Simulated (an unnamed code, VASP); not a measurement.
# CaB2O4 (Pccn) in two plane-wave programs, part 2 of 2

Wanted: the spread between two codes on one cell, functional and k mesh. The structure shown is the start of the unnamed-code relaxation below; VASP solves that cell, so the two are compared at the walk's first step.

VASP 6.6.1 and the unnamed code.

So far: Set-up; the unnamed code: relaxation, r2SCAN.

**3. VASP: single point, r2SCAN, start cell**

Level of this step: r2SCAN; plane waves and PAW (Ca_sv, B, O) (VASP).

The same cell, functional, mesh and smearing now go to VASP, with its own data sets.

Lines of VASP's logs that name or quote its potential files are left out.

Input file INCAR:

```
SYSTEM = CaB2O4
PREC = Accurate
ENCUT = 580
EDIFF = 1E-06
NELM = 120
ISMEAR = -1
SIGMA = 0.01
LREAL = Auto
ALGO = Normal
METAGGA = R2SCAN
LASPH = .TRUE.
NBANDS = 200
LORBIT = 11
LWAVE = .FALSE.
LCHARG = .FALSE.
ISIF = 2
GGA_COMPAT = .FALSE.
EFERMI = MIDGAP
LMIXTAU = .TRUE.
KPAR = 8
```

Input file POSCAR:

```
CaB2O4
1.0
    8.3781150000      0.0000000000      0.0000000000
    0.0000000000     13.8187600000      0.0000000000
    0.0000000000      0.0000000000      5.0173970000
Ca B O
8 16 32
Direct
    0.3837597121      0.3567348300      0.6200291207
    0.1162403476      0.1432651700      0.6200291207
    0.8837597121      0.6432651700      0.8799707797
    0.6162403476      0.8567348300      0.8799707797
    0.6162403476      0.6432651700      0.3799707797
    0.8837597121      0.8567348300      0.3799707797
    0.1162403476      0.3567348300      0.1200291207
    0.3837597121      0.1432651700      0.1200291207
    0.7454715649      0.4493878611      0.8699169111
    0.7545284948      0.0506121389      0.8699169111
    0.2454715649      0.5506121389      0.6300829893
    0.2545284948      0.9493878611      0.6300829893
    0.2545284948      0.5506121389      0.1300829893
    0.2454715649      0.9493878611      0.1300829893
    0.7545284948      0.4493878611      0.3699169111
    0.7454715649      0.0506121389      0.3699169111
    0.5362318076      0.1377467841      0.6242567611
    0.9637682522      0.3622532159      0.6242567611
    0.0362318076      0.8622532159      0.8757431394
    0.4637682522      0.6377467841      0.8757431394
    0.4637682522      0.8622532159      0.3757431394
    0.0362318076      0.6377467841      0.3757431394
    0.9637682522      0.1377467841      0.1242567611
    0.5362318076      0.3622532159      0.1242567611
    0.8888260068      0.1138300035      0.3574404218
    0.6111740529      0.3861699964      0.3574404218
    0.3888260068      0.8861699964      0.1425594786
    0.1111740529      0.6138300035      0.1425594786
    0.1111740529      0.8861699964      0.6425594786
    0.3888260068      0.6138300035      0.6425594786
    0.6111740529      0.1138300035      0.8574404218
    0.8888260068      0.3861699964      0.8574404218
    0.3942286541      0.1860352702      0.6280121944
    0.1057714056      0.3139647298      0.6280121944
    0.8942286541      0.8139647298      0.8719877060
    0.6057714056      0.6860352702      0.8719877060
    0.6057714056      0.8139647298      0.3719877060
    0.8942286541      0.6860352702      0.3719877060
    0.1057714056      0.1860352702      0.1280121944
    0.3942286541      0.3139647298      0.1280121944
    0.7415079048      0.9912686269      0.1203553357
    0.7584921549      0.5087313731      0.1203553357
    0.2415079048      0.0087313731      0.3796445648
    0.2584921549      0.4912686269      0.3796445648
    0.2584921549      0.0087313731      0.8796445648
    0.2415079048      0.4912686269      0.8796445648
    0.7584921549      0.9912686269      0.6203553357
    0.7415079048      0.5087313731      0.6203553357
    0.6005476769      0.1095994503      0.3857826578
    0.8994523828      0.3904005497      0.3857826578
    0.1005476769      0.8904005497      0.1142172426
    0.3994523828      0.6095994503      0.1142172426
    0.3994523828      0.8904005497      0.6142172426
    0.1005476769      0.6095994503      0.6142172426
    0.8994523828      0.1095994503      0.8857826578
    0.6005476769      0.3904005497      0.8857826578
```

Input file KPOINTS:

```
Automatic mesh
0
Gamma
3 2 6
0 0 0
```

Potentials, in the order of the species: Ca_sv, B and O (PBE family, release 64).

Run with:

```
> mpirun -np 8 vasp_std
```

Numbers of over 12 decimals in the logs are rounded to 6 here.

Log:

```text
[banner, memory and clock lines left out]
running    8 mpi-ranks, on    1 nodes
[...]
|                                                                             |
|           W    W    AA    RRRRR   N    N  II  N    N   GGGG   !!!           |
|           W    W   A  A   R    R  NN   N  II  NN   N  G    G  !!!           |
|           W    W  A    A  R    R  N N  N  II  N N  N  G       !!!           |
|           W WW W  AAAAAA  RRRRR   N  N N  II  N  N N  G  GGG   !            |
|           WW  WW  A    A  R   R   N   NN  II  N   NN  G    G                |
|           W    W  A    A  R    R  N    N  II  N    N   GGGG   !!!           |
|                                                                             |
|     For optimal performance we recommend to set                             |
|       NCORE = 2 up to number-of-cores-per-socket                            |
|     NCORE specifies how many cores store one orbital (NPAR=cpu/NCORE).      |
|     This setting can greatly improve the performance of VASP for DFT.       |
[...]
|               ----> ADVICE to this user running VASP <----                  |
|                                                                             |
|     You enforced a specific xc type in the INCAR file but a different       |
|     [... a line on the potential file left out ...]
|     I HOPE YOU KNOW WHAT YOU ARE DOING!                                     |
|                                                                             |

 LDA part: xc-table for (None), standard interpolation
 POSCAR, INCAR and KPOINTS ok, starting setup
[...]
entering main loop
       N       E                     dE             d eps       ncg     rms          rms(c)
DAV:   1     0.318966259931E+04    0.31897E+04   -0.18291E+05  6424   0.177E+03
DAV:   2    -0.323949341859E+03   -0.35136E+04   -0.33939E+04  7712   0.474E+02
DAV:   3    -0.641022382480E+03   -0.31707E+03   -0.31506E+03  7400   0.150E+02
DAV:   4    -0.659539606005E+03   -0.18517E+02   -0.18431E+02 10016   0.274E+01
[...]
DAV:  31    -0.529558719999E+03   -0.40938E-05   -0.82821E-06  6272   0.887E-03    0.224E-03
DAV:  32    -0.529558718995E+03    0.10037E-05   -0.87275E-07  4080   0.338E-03    0.218E-03
DAV:  33    -0.529558719391E+03   -0.39508E-06   -0.15121E-07  3664   0.138E-03
   1 F= -.52955872E+03 E0= -.52955872E+03  d E =0.000000E+00
```

OUTCAR, selected parts (step 3):

```text
  Total        0.5474821      0.3329071      0.2468498      0.0000000      0.0000000      0.0000000
  in kB        1.5100339      0.9182052      0.6808469      0.0000000      0.0000000      0.0000000
  external PRESSURE =       1.0363620 kB  Pullay stress =       0.0000000 kB

 POSITION                                       TOTAL-FORCE (eV/Angst)
 -----------------------------------------------------------------------------------
      3.21518      4.92963      3.11093        -0.007294      0.004936      0.007996
      0.97387      1.97975      3.11093         0.007294     -0.004936      0.007996
      7.40424      8.88913      4.41516        -0.007294     -0.004936     -0.007996
      5.16293     11.83901      4.41516         0.007294      0.004936     -0.007996
      5.16293      8.88913      1.90646         0.007294     -0.004936     -0.007996
      7.40424     11.83901      1.90646        -0.007294      0.004936     -0.007996
      0.97387      4.92963      0.60223         0.007294      0.004936      0.007996
      3.21518      1.97975      0.60223        -0.007294     -0.004936      0.007996
      6.24565      6.20998      4.36472         0.003838      0.020001      0.003053
      6.32153      0.69940      4.36472        -0.003838     -0.020001      0.003053
      2.05659      7.60878      3.16138         0.003838     -0.020001     -0.003053
      2.13247     13.11936      3.16138        -0.003838      0.020001     -0.003053
      2.13247      7.60878      0.65268        -0.003838     -0.020001     -0.003053
      2.05659     13.11936      0.65268         0.003838      0.020001     -0.003053
[...]
-----------------------------------------------------------------------------------
    total drift:                               -0.001545     -0.000987      0.003902

  FREE ENERGIE OF THE ION-ELECTRON SYSTEM (eV)
  ---------------------------------------------------
  free  energy   TOTEN  =      -529.5587193905 eV

  energy  without entropy=     -529.5587193905  energy(sigma->0) =     -529.55871939

[... 2 further parts left out ...]
```

The run ends at a pressure of 0.10 GPa, with forces up to 0.023 eV/Å.

**4. Side by side**

Known differences besides the potentials themselves: VASP keeps PBE cores, the unnamed code makes them for the functional; the cutoff is 500 eV in the unnamed code and 580 eV in VASP (PREC = Accurate, projectors in real space); in our runs with r2SCAN, forces from VASP's data set Ca_sv part from the unnamed code's all-electron ones, so neither program is the reference here. Total energies have different zeros and are not compared.

The largest component of a force difference here is 83 meV/Å.

**5. Outcome**

| Item | Value |
| --- | --- |
| r.m.s. force difference (single point, r2SCAN, start cell) | 34 meV/Å |

**Reading.** The r.m.s. force difference is 34 meV/Å (single point, r2SCAN, start cell), beyond the 12 meV/Å picked in this series as the mark of a large difference. What causes the difference of the single point, r2SCAN, start cell pair stays open here. How closely two codes agree says nothing of how well the functional describes the real material.

[Lines on the potential files, build, host, timing and source positions are cut from VASP's logs without a mark.]

[Logs are printed without paths, hosts, clocks, repeated set-up lines and the standing remarks that a program may print on its own settings, such as how far it seeks lower states.]

[Hosts, paths, dates, database ids (printed as entryN), source tags and the programs' standing remarks are cut or masked in the printed files.]

[VASP runs that did not converge can be left out without a line of their own.]
